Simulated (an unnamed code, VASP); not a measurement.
**AlP: VASP beside the unnamed code**

Aim: how closely do two programs agree when they are given the same cell, functional and k mesh? The cell is taken from a series of runs on this material, whose earlier steps may have relaxed, scaled, displaced or heated it; both programs get it as it stands.

Program: the unnamed code. Level of theory: plane waves, with VASP 6.6.1 beside it; PBE. Results are calculated unless marked as measured.

## (1) Set-up

The structure is orthorhombic, space group Imm2 (No. 44). Conventional cell: a = 3.893 Å, b = 3.933 Å, c = 5.481 Å, α = 90.00°, β = 90.00°, γ = 90.00°. Nearest to Al lie 4 P at 2.39 Å. Nearest to P lie 4 Al at 2.39 Å. Farther neighbours are not listed.

Structure file:

```xyz
2
Lattice="0.0140 2.7671 2.7404 2.7671 0.0140 2.7404 2.7811 2.7811 0.0000" Properties=species:S:1:pos:R:3 pbc="T T T"
Al    2.7811    2.7811    5.4769
P     4.1717    4.1717    4.1147
```

## (2) VASP: zone-centre phonons, PBE, pair 1

Second derivatives magnify differences that forces hide, and they need a tight electronic threshold.

Lines of VASP's logs that name or quote its potential files are left out.

Contents of INCAR:

```
SYSTEM = AlP
PREC = Accurate
ENCUT = 500
EDIFF = 1E-08
NELM = 120
ISMEAR = 0
SIGMA = 0.01
LREAL = .FALSE.
ALGO = Normal
GGA = PE
NBANDS = 10
LORBIT = 11
LWAVE = .FALSE.
LCHARG = .FALSE.
ISIF = 2
IBRION = 8
LASPH = .TRUE.
GGA_COMPAT = .FALSE.
EFERMI = MIDGAP
KPAR = 2
```

Contents of POSCAR:

```
AlP
1.0
    0.0140399542      2.7670743686      2.7404431779
    2.7670743686      0.0140399542      2.7404431779
    2.7811143228      2.7811143228      0.0000000000
Al P
1 1
Direct
    0.9992709229      0.9992709229      0.0007290771
    0.7507290771      0.7507290771      0.7492709229
```

Contents of KPOINTS:

```
Automatic mesh
0
Gamma
12 12 12
0 0 0
```

Potentials, in the order of the species: Al and P (PBE family, release 64).

Run with:

```sh
mpirun -np 2 vasp_std
```

Numbers of over 12 decimals in the logs are rounded to 6 here.

What it wrote:

```text
[banner, memory and clock lines left out]
running    2 mpi-ranks, on    1 nodes
 distrk:  each k-point on    1 cores,    2 groups
 distr:  one band on    1 cores,    1 groups

 POSCAR found type information on POSCAR AlP
 POSCAR found :  2 types and       2 ions
 LDA part: xc-table for (Slater+PW92), standard interpolation
 POSCAR, INCAR and KPOINTS ok, starting setup
 FFT: planning ... GRIDC
 FFT: planning ... GRID_SOFT
 FFT: planning ... GRID
 WAVECAR not read
 entering main loop
       N       E                     dE             d eps       ncg     rms          rms(c)
DAV:   1     0.114425402557E+02    0.11443E+02   -0.30378E+03  5688   0.588E+02
DAV:   2    -0.986595577351E+01   -0.21308E+02   -0.20237E+02  7364   0.904E+01
DAV:   3    -0.107088135668E+02   -0.84286E+00   -0.84135E+00  7070   0.182E+01
DAV:   4    -0.107158842293E+02   -0.70707E-02   -0.70699E-02  6798   0.196E+00
DAV:   5    -0.107160017990E+02   -0.11757E-03   -0.11757E-03  6990   0.239E-01    0.439E+00
DAV:   6    -0.104148535376E+02    0.30115E+00   -0.65889E-01  6148   0.320E+00    0.278E+00
DAV:   7    -0.103754830040E+02    0.39371E-01   -0.21457E-01  6736   0.201E+00    0.141E+00
DAV:   8    -0.103759240773E+02   -0.44107E-03   -0.15330E-02  6178   0.646E-01    0.239E-01
DAV:   9    -0.103758533462E+02    0.70731E-04   -0.72083E-04  6242   0.158E-01    0.101E-01
DAV:  10    -0.103760290594E+02   -0.17571E-03   -0.28335E-04  6190   0.955E-02    0.161E-02
DAV:  11    -0.103760304841E+02   -0.14248E-05   -0.30133E-05  7464   0.248E-02    0.845E-03
DAV:  12    -0.103760312618E+02   -0.77767E-06   -0.14189E-06  6236   0.791E-03    0.437E-03
DAV:  13    -0.103760316382E+02   -0.37643E-06   -0.54108E-07  6282   0.387E-03    0.168E-03
DAV:  14    -0.103760316151E+02    0.23116E-07   -0.19588E-08  6786   0.836E-04    0.960E-04
DAV:  15    -0.103760316018E+02    0.13369E-07   -0.24075E-09  3184   0.269E-04    0.342E-04
DAV:  16    -0.103760316018E+02   -0.26887E-10   -0.26903E-10  2944   0.115E-04
   1 F= -.10376032E+02 E0= -.10376032E+02  d E =0.000000E+00
 Linear response reoptimize wavefunctions to high precision
DAV:   1    -0.103760315987E+02    0.30795E-08   -0.15868E-10  3532   0.690E-05
DAV:   2    -0.103760315987E+02   -0.68212E-12   -0.16328E-11  2892   0.300E-05
 Linear response DOF=           4
 Linear response progress:
  Degree of freedom:   1/  4
       N       E                     dE             d eps       ncg     rms          rms(c)
RMM:   1    -0.717722708253E-02   -0.71772E-02   -0.89659E-04 43614   0.575E-01
RMM:   2    -0.591050941889E-02    0.12667E-02   -0.51690E-04 26922   0.142E-01    0.634E-02
RMM:   3    -0.583594761232E-02    0.74562E-04   -0.32912E-05 28492   0.343E-02    0.386E-02
RMM:   4    -0.579988028715E-02    0.36067E-04   -0.26757E-05 26895   0.332E-02    0.581E-03
RMM:   5    -0.578237567610E-02    0.17505E-04   -0.15552E-06 28869   0.837E-03    0.107E-03
RMM:   6    -0.577776015207E-02    0.46155E-05   -0.50497E-08 29412   0.178E-03    0.586E-04
RMM:   7    -0.577555499842E-02    0.22052E-05   -0.15155E-08 28906   0.785E-04    0.130E-04
RMM:   8    -0.577531960420E-02    0.23539E-06   -0.48625E-09 29750   0.223E-04    0.416E-05
RMM:   9    -0.577536103304E-02   -0.41429E-07   -0.25533E-09 29979   0.715E-05    0.101E-05
RMM:  10    -0.577534085215E-02    0.20181E-07    0.11387E-09 30374   0.183E-05    0.451E-06
RMM:  11    -0.577533886207E-02    0.19901E-08   -0.35751E-10 30909   0.561E-06    0.838E-07
 first order change of Fermi-energy   0.10002E-04
 force on displaced ion       1 direction 1 :  -9.518   0.075  -0.000
 Linear response progress:
  Degree of freedom:   2/  4
       N       E                     dE             d eps       ncg     rms          rms(c)
RMM:   1    -0.702652624568E-02   -0.70265E-02   -0.49742E-04 13578   0.569E-01
RMM:   2    -0.586897568761E-02    0.11576E-02   -0.49915E-04  8695   0.140E-01    0.626E-02
RMM:   3    -0.579234014413E-02    0.76636E-04   -0.32606E-05  9132   0.340E-02    0.382E-02
RMM:   4    -0.575154035522E-02    0.40800E-04   -0.31312E-05  8661   0.334E-02    0.541E-03
RMM:   5    -0.573321809398E-02    0.18322E-04   -0.18259E-06  9248   0.807E-03    0.108E-03
RMM:   6    -0.572838226274E-02    0.48358E-05   -0.14914E-07  9409   0.178E-03    0.584E-04
RMM:   7    -0.572626628432E-02    0.21160E-05   -0.14148E-07  9260   0.773E-04    0.133E-04
RMM:   8    -0.572599905542E-02    0.26723E-06    0.54023E-09  9502   0.223E-04    0.413E-05
RMM:   9    -0.572604938944E-02   -0.50334E-07   -0.54419E-09  9578   0.717E-05    0.100E-05
RMM:  10    -0.572602874002E-02    0.20649E-07    0.35153E-09  9747   0.185E-05    0.458E-06
RMM:  11    -0.572602725240E-02    0.14876E-08   -0.41185E-09  9870   0.546E-06    0.120E-06
 first order change of Fermi-energy   0.16204E+00
 force on displaced ion       1 direction 3 :   0.000   0.000  -9.470
 Linear response progress:
  Degree of freedom:   3/  4
       N       E                     dE             d eps       ncg     rms          rms(c)
RMM:   1    -0.498386917149E-01   -0.49839E-01    0.44555E-02 41467   0.147E+00
RMM:   2    -0.487294677621E-01    0.11092E-02   -0.10599E-03 26822   0.216E-01    0.111E-01
RMM:   3    -0.490425004938E-01   -0.31303E-03   -0.13266E-04 27980   0.577E-02    0.601E-02
RMM:   4    -0.495641477475E-01   -0.52165E-03   -0.93158E-05 27868   0.453E-02    0.143E-02
RMM:   5    -0.495789814797E-01   -0.14834E-04   -0.51994E-06 29025   0.143E-02    0.627E-03
RMM:   6    -0.495783725516E-01    0.60893E-06   -0.66630E-08 29980   0.183E-03    0.528E-03
RMM:   7    -0.495791338066E-01   -0.76126E-06   -0.13336E-07 28606   0.157E-03    0.345E-04
RMM:   8    -0.495784768597E-01    0.65695E-06   -0.15865E-08 30483   0.198E-04    0.174E-04
RMM:   9    -0.495782349011E-01    0.24196E-06   -0.71672E-09 29167   0.116E-04    0.560E-05
RMM:  10    -0.495783624426E-01   -0.12754E-06   -0.17093E-08 31472   0.181E-05    0.103E-05
RMM:  11    -0.495783822990E-01   -0.19856E-07   -0.11785E-08 30137   0.829E-06    0.176E-06
RMM:  12    -0.495783812900E-01    0.10090E-08    0.43859E-09 29544   0.284E-06    0.149E-06
 first order change of Fermi-energy   0.59752E-04
 force on displaced ion       2 direction 1 :  -9.517   0.079   0.001
 Linear response progress:
  Degree of freedom:   4/  4
       N       E                     dE             d eps       ncg     rms          rms(c)
RMM:   1    -0.496445600290E-01   -0.49645E-01    0.44580E-02 13099   0.146E+00
RMM:   2    -0.486527908978E-01    0.99177E-03   -0.10888E-03  8676   0.214E-01    0.110E-01
RMM:   3    -0.489577409008E-01   -0.30495E-03   -0.13019E-04  8945   0.567E-02    0.595E-02
RMM:   4    -0.494727876228E-01   -0.51505E-03   -0.89191E-05  8970   0.446E-02    0.141E-02
RMM:   5    -0.494872378663E-01   -0.14450E-04   -0.57254E-06  9302   0.140E-02    0.618E-03
RMM:   6    -0.494864489802E-01    0.78889E-06   -0.10212E-07  9610   0.180E-03    0.518E-03
RMM:   7    -0.494869680414E-01   -0.51906E-06   -0.10090E-07  9174   0.153E-03    0.254E-04
RMM:   8    -0.494863096066E-01    0.65843E-06   -0.12750E-08  9742   0.193E-04    0.149E-04
RMM:   9    -0.494861156008E-01    0.19401E-06    0.84121E-10  9334   0.112E-04    0.583E-05
RMM:  10    -0.494862313565E-01   -0.11576E-06   -0.22420E-09 10057   0.167E-05    0.102E-05
RMM:  11    -0.494862392661E-01   -0.79096E-08    0.15358E-10  9588   0.793E-06    0.308E-06
 first order change of Fermi-energy  -0.16139E+00
 force on displaced ion       2 direction 3 :   0.000   0.000  -9.470
 Linear response finished
```

Hardware: 2 MPI ranks of AMD EPYC 9R45 (Zen 5), shared host.

From OUTCAR (step 2):

```text
ion  position               nearest neighbor table
   1  0.999  0.999  0.001-   2 2.39   2 2.39   2 2.39   2 2.39
   2  0.751  0.751  0.749-   1 2.39   1 2.39   1 2.39   1 2.39

  LATTYP: Found a body centered orthorhombic cell.
 ALAT       =     3.8933786065
 B/A-ratio  =     1.0101996213
 C/A-ratio  =     1.4077455366

 Subroutine GETGRP returns: Found  4 space group operations
 (whereof  4 operations were pure point group operations)

The static configuration has the point symmetry C_2v.

 Found    280 irreducible k-points:

   k-points           NKPTS =    280   k-points in BZ     NKDIM =    280   number of bands    NBANDS=     10

   dimension x,y,z NGX =    28 NGY =   28 NGZ =   30
   dimension x,y,z NGXF=    56 NGYF=   56 NGZF=   60

   ENCUT  =  500.0 eV  36.75 Ry    6.06 a.u.   7.10  7.10  7.17*2*pi/ulx,y,z

   NELECT =       8.0000    total number of electrons

 k-points in reciprocal lattice and weights: Automatic mesh
   0.00000000  0.00000000  0.00000000       0.001
   0.08333333  0.00000000  0.00000000       0.002
   0.16666667 -0.00000000  0.00000000       0.002
   0.25000000 -0.00000000  0.00000000       0.002
   0.33333333 -0.00000000  0.00000000       0.002
   0.41666667  0.00000000  0.00000000       0.002
   0.50000000 -0.00000000  0.00000000       0.001
   0.08333333  0.08333333  0.00000000       0.001
   0.16666667  0.08333333  0.00000000       0.002
[...]
0.25000000  0.25000000  0.50000000       0.001
  -0.25000000  0.25000000  0.50000000       0.001

 average (electrostatic) potential at core
       1 -75.3904       2 -82.8698

  Total       -0.1789185     -0.1789185     -0.0197639     -0.1594646      0.0000000      0.0000000
  in kB       -6.8310035     -6.8310035     -0.7545744     -6.0882656      0.0000000      0.0000000
  external PRESSURE =      -4.8055271 kB  Pullay stress =       0.0000000 kB

  energy-cutoff  :      500.00
  volume of cell :       41.96
      direct lattice vectors                 reciprocal lattice vectors
     0.014039954  2.767074369  2.740443178    -0.181617781  0.181617781  0.182452241
     2.767074369  0.014039954  2.740443178     0.181617781 -0.181617781  0.182452241
     2.781114323  2.781114323  0.000000000     0.179784051  0.179784051 -0.182452241

 POSITION                                       TOTAL-FORCE (eV/Angst)
 -----------------------------------------------------------------------------------
      2.78111      2.78111      5.47689        -0.000000     -0.000000      0.000192
      4.17167      4.17167      4.11466         0.000000      0.000000     -0.000192
 -----------------------------------------------------------------------------------
    total drift:                                0.000001      0.000001     -0.000012

 Eigenvectors and eigenvalues of the dynamical matrix
 ----------------------------------------------------

   1 f  =   12.751950 THz    80.122865 2PiTHz  425.359269 cm-1    52.737804 meV
             X         Y         Z           dx          dy          dz
      2.781114  2.781114  5.476890     0.516911   -0.516911    0.000000
      4.171671  4.171671  4.114661    -0.482497    0.482497    0.000000

   2 f  =   12.669052 THz    79.601999 2PiTHz  422.594072 cm-1    52.394964 meV
             X         Y         Z           dx          dy          dz
      2.781114  2.781114  5.476890     0.000000    0.000000    0.731055
      4.171671  4.171671  4.114661     0.000000    0.000000   -0.682319

   3 f  =   12.649550 THz    79.479464 2PiTHz  421.943558 cm-1    52.314310 meV
             X         Y         Z           dx          dy          dz
      2.781114  2.781114  5.476890    -0.516995   -0.516995    0.000000
      4.171671  4.171671  4.114661     0.482407    0.482407    0.000000

   4 f/i=    0.000103 THz     0.000649 2PiTHz    0.003447 cm-1     0.000427 meV
             X         Y         Z           dx          dy          dz
      2.781114  2.781114  5.476890     0.000000    0.000000   -0.682319
      4.171671  4.171671  4.114661     0.000000    0.000000   -0.731055

   5 f/i=    0.000709 THz     0.004457 2PiTHz    0.023659 cm-1     0.002933 meV
             X         Y         Z           dx          dy          dz
      2.781114  2.781114  5.476890     0.482497   -0.482497    0.000000
      4.171671  4.171671  4.114661     0.516911   -0.516911    0.000000

   6 f/i=    0.001503 THz     0.009445 2PiTHz    0.050143 cm-1     0.006217 meV
             X         Y         Z           dx          dy          dz
      2.781114  2.781114  5.476890     0.482407    0.482407    0.000000
      4.171671  4.171671  4.114661     0.516995    0.516995    0.000000

 ELASTIC MODULI CONTR FROM IONIC RELAXATION (kBar)
 Direction    XX          YY          ZZ          XY          YZ          ZX
 --------------------------------------------------------------------------------
 XX          -0.1484     -0.1484     -0.2664      5.6290     -0.0000     -0.0000
 YY          -0.1484     -0.1484     -0.2664      5.6290     -0.0000     -0.0000
 ZZ          -0.2664     -0.2664     -0.4779     10.1001     -0.0000     -0.0000
 XY           5.6290      5.6290     10.1001   -213.4413      0.0000      0.0000
 YZ          -0.0000     -0.0000     -0.0000      0.0000   -212.2678     10.8717
 ZX          -0.0000     -0.0000     -0.0000      0.0000     10.8717   -204.5406
 --------------------------------------------------------------------------------
```

Energies printed during the response cycles are not total energies of the cell.

## (3) the unnamed code: zone-centre phonons, PBE, pair 1

The unnamed code runs on its PAW soft_1 files.

The same cell, functional and mesh now go to the unnamed code, which takes its cutoff from its data sets.

Contents of input.yaml:

```yaml
crystal:
  lattice:
    - [0.0140399542, 2.7670743686, 2.7404431779]
    - [2.7670743686, 0.0140399542, 2.7404431779]
    - [2.7811143228, 2.7811143228, 0.0]
  atoms:
    - { symbol: Al, position: [-0.0007290771, -0.0007290771, 0.0007290771] }
    - { symbol: P, position: [0.7507290771, 0.7507290771, 0.7492709229] }
kpoints:
  mp_grid: { grid: [12, 12, 12] }
hamiltonian:
  xc: pbe
  pseudopotentials: { kind: paw, paw: { folder: soft_1 } }
scf:
  occupations: { method: fixed }
output:
  eigenvalues: true
phonons:
  method: dfpt
```

Run with:

```sh
dft run input.yaml --threads 4 --pin off --max-ram 10240MiB --backend cpu --events-out ev --progress --plain --runs-dir out
```

What it wrote:

```text
zone centre: on kpoints.mp_grid the ground state, and the responses unless they are solved on pairs of k-points, stand on 476 of the mesh's 1728 k-points, reduced under 2 symmetry operations, with k and −k counted as one. Each operation leaves every solved displacement unchanged or reverses it
Engine: dft, aarch64-unknown-linux-gnu
Pseudopotentials: kind: paw
Pseudopotential: Al, paw, valence charge 3, recommended cutoff 420 eV (normal), soft_1/Al.paw
Pseudopotential: P, paw, valence charge 5, recommended cutoff 420 eV (normal), soft_1/P.paw
Functional definition: PBE
  parameter kappa = 0.804
  parameter beta = 0.066725
  exchange = pbe_x(kappa = kappa, mu = beta*pi^2/3)
  correlation = pbe_c(beta = beta)
Crystal: 2 atoms, lattice volume = 41.964 Å³
Basis set: ecut = 420 eV, 869 PW (Γ), exchange–correlation on 54×54×54 points (8 copies of the dense FFT grid, shifted against one another)
Bands: 8, of which v1, the nominal top of the filled ones, is band 4 counted from 1 (3 counted from 0)
Symmetry: 4 space group operations
k-points: 476 of 1728 (irreducible under 2 space group operations, time reversal used)
Non-local potential: Al, projectors of the file, l = 0: 2, l = 1: 2, l = 2: 1
Non-local potential: P, projectors of the file, l = 0: 2, l = 1: 2, l = 2: 1
PAW form: soft (Blöchl's): semilocal exchange-correlation on the pseudo side does not see the compensation charge
PAW one-centre angular grid: Al, 110 points (default); XC on 64 Gauss nodes
PAW one-centre angular grid: P, 110 points (default); XC on 64 Gauss nodes
Initial density: superposition of atomic densities (chi_scale 0.1, normalization cell, long waves kept (reshape's long-wave potential 0.00 eV rms))
Initial wavefunctions: pseudopotential atomic-orbital guess
Functional: x = pbe(κ = 0.804, μ = 0.219515), c = pbe(β = 0.066725)
SCF iter   1: F=—  HF=-1294.707050 eV  |F-HF|=—  |Δ(HF+E_count)|=         —  Δρ=4.32e-2  dr2=1.04e0  ethr=3.10e-3  ⟨swp⟩=5.4  Hψ=28104  notcnv=0  defer=918
preconditioner: auto → none  [insulator: Δε(μ)=2.133 eV  Ē_g=10.068 eV  n_scr=8 (ndim 8)  ℏωp=16.2 eV  f_vac=0.000  ε∞_Penn≈3.6]
SCF iter   2: F=—  HF=-1294.458907 eV  |F-HF|=—  |Δ(HF+E_count)|=   2.48e-1  Δρ=1.85e-2  dr2=1.02e-1  ethr=3.10e-3  ⟨swp⟩=3.3  Hψ=10826  notcnv=0  defer=893
SCF iter   3: F=—  HF=-1294.445450 eV  |F-HF|=—  |Δ(HF+E_count)|=   1.35e-2  Δρ=6.39e-3  dr2=1.39e-2  ethr=1.27e-3  ⟨swp⟩=1.9  Hψ=4480  notcnv=0  defer=924
SCF iter   4: F=—  HF=-1294.444232 eV  |F-HF|=—  |Δ(HF+E_count)|=   1.22e-3  Δρ=4.71e-4  dr2=8.19e-5  ethr=1.74e-4  ⟨swp⟩=3.0  Hψ=5906  notcnv=0  defer=952
SCF iter   5: F=—  HF=-1294.444276 eV  |F-HF|=—  |Δ(HF+E_count)|=   4.47e-5  Δρ=6.93e-5  dr2=1.47e-6  ethr=1.02e-6  ⟨swp⟩=2.1  Hψ=6560  notcnv=0  defer=936
SCF iter   6: F=—  HF=-1294.444278 eV  |F-HF|=—  |Δ(HF+E_count)|=   1.38e-6  Δρ=1.68e-5  dr2=1.23e-7  ethr=1.84e-8  ⟨swp⟩=2.3  Hψ=5718  notcnv=0  defer=596
SCF iter   7: F=—  HF=-1294.444278 eV  |F-HF|=—  |Δ(HF+E_count)|=  9.43e-10  Δρ=3.76e-6  dr2=6.55e-9  ethr=1.53e-9  ⟨swp⟩=2.7  Hψ=5811  notcnv=0  defer=597
SCF iter   8: F=-1294.444278 eV  HF=-1294.444278 eV  |F-HF|=1.46e-11  |Δ(HF+E_count)|=  1.46e-11  Δρ=5.07e-7  dr2=7.57e-11  ethr=1.25e-12  ⟨swp⟩=9.5  Hψ=36353  notcnv=0
SCF 1 converged in 8 iterations: F = -1294.444278 eV  dr2 = 7.57e-11
  Residual-converged pass: ⟨swp⟩=1.0  Hψ=5718  notcnv=0  max |occ|·‖R‖ = 7.1e-9 eV (tolerance 1.0e-8 eV)  dr2=7.57e-11  dr2_onsite=3.75e-12  max |Δocc| = 0.0e0
  greatest PAW one-centre occupation: 0.773 electrons in one spin orbital (limit 2), on the P atom at site 1 (counted from 0), in its partial waves of l = 0
DFPT response loops at Γ: preconditioner auto → none (the input reference at scf.mixing.eps_inf says where Resta's filter doesn't serve); β = 0.50; Broyden in place of MSR1
SCF converged after 8 iterations
Free energy (F): -1294.444278 eV
Harris-Foulkes:  -1294.444278 eV  (|F-HF|=1.46e-11)
Internal energy: -1294.444278 eV  (E = F + TS)
E sigma→0 (E₀):  -1294.444278 eV
Fermi energy:    4.769829 eV
--- Per-component energies (eV) ---
  E_band       = 2.992931
  E_kinetic    = 91.243393
  E_local      = -80.653515  (includes V_loc(G=0)·N_el)
  E_nonlocal   = 42.379274
  E_hartree    = 25.645938
  E_xc         = -110.540600
  E_vxc        = -90.062750  (∫ρ·V_xc dr)
  E_paw        = -1027.654146  (= ΣΔE_a)
  E_vpaw       = -11.205284  (= ΣTr[D̂ρ^β])
  E_aug_tail   = -0.000002  (compensation charges beyond the density's cutoff)
  E_ewald      = -234.864620
  E_smearing   = -0.000000  (= −TS)
  E_closure    = -0.000000  (closes the sum)
  Σ components = -1294.444278   (vs F -1294.444278, Δ=0.00e0)
--- Band table (eV; the first three rows and the last of 476) ---
  k-point 0: bands = ["-6.5836", "4.6878", "4.7649", "4.7698", "7.7812", "9.2060", "9.2589", "9.3263"]
  k-point 1: bands = ["-6.5099", "4.0823", "4.6806", "4.6953", "8.1734", "9.3271", "9.3820", "9.4570"]
  k-point 2: bands = ["-6.2942", "2.8660", "4.5225", "4.5239", "8.2528", "9.6577", "9.7314", "10.2032"]
  k-point 475: bands = ["-4.3281", "-0.4163", "2.6044", "2.7207", "6.3432", "7.1679", "15.5073", "15.5436"]
--- Phonons (Γ-DFPT): 4 representative perturbations + reference, on 476 of 1728 k-points (Σ response iterations 12) ---
  k mesh reduced under 2 symmetry operations, with k and −k counted as one. Each operation leaves every solved displacement unchanged or reverses it
  ASR residual: 2.109e-5 → 0.000e0 eV/Å²; symmetrization residual: 1.096e-6 eV/Å²
  ASR residual per site (eV/Å²): 6.17e-6 2.11e-5
  Γ frequencies (cm⁻¹): 0.00 0.00 0.00 422.51 423.08 425.84
  non-analytic LO–TO correction: not included (Born effective charges unavailable; polar crystals: no LO–TO splitting at Γ)
```

The job ended after 14 s (4 threads of Arm Neoverse V2, shared host; peak memory 0.7 GiB).

The column dr2 measures how far the density is from self-consistency, as an energy; F and HF (Harris–Foulkes) agree once it is small.

## (4) Comparison

Known differences besides the potentials themselves: fixed occupations in the unnamed code, narrow Gaussian smearing in VASP; the cutoff is 420 eV in the unnamed code and 500 eV in VASP. Total energies have different zeros and are not compared.

The two programs side by side:

```csv
quantity,unnamed code,VASP,difference
optical mode 1 (cm⁻¹),422.5,421.9,+0.13 %
optical mode 2 (cm⁻¹),423.1,422.6,+0.11 %
optical mode 3 (cm⁻¹),425.8,425.4,+0.11 %
```

Modes are paired by rising frequency, not by their patterns, so a pair may set unlike modes beside each other; they are those without the splitting of longitudinal modes.

(Continued in part 2 of 2.)

[Lines on the potential files, build, host, timing and source positions are cut from VASP's logs without a mark.]

[Logs are printed without paths, hosts, clocks, repeated set-up lines and the standing remarks that a program may print on its own settings, such as how far it seeks lower states.]

[Hosts, paths, dates, database ids (printed as entryN), source tags and the programs' standing remarks are cut or masked in the printed files.]

[VASP runs that did not converge can be left out without a line of their own.]
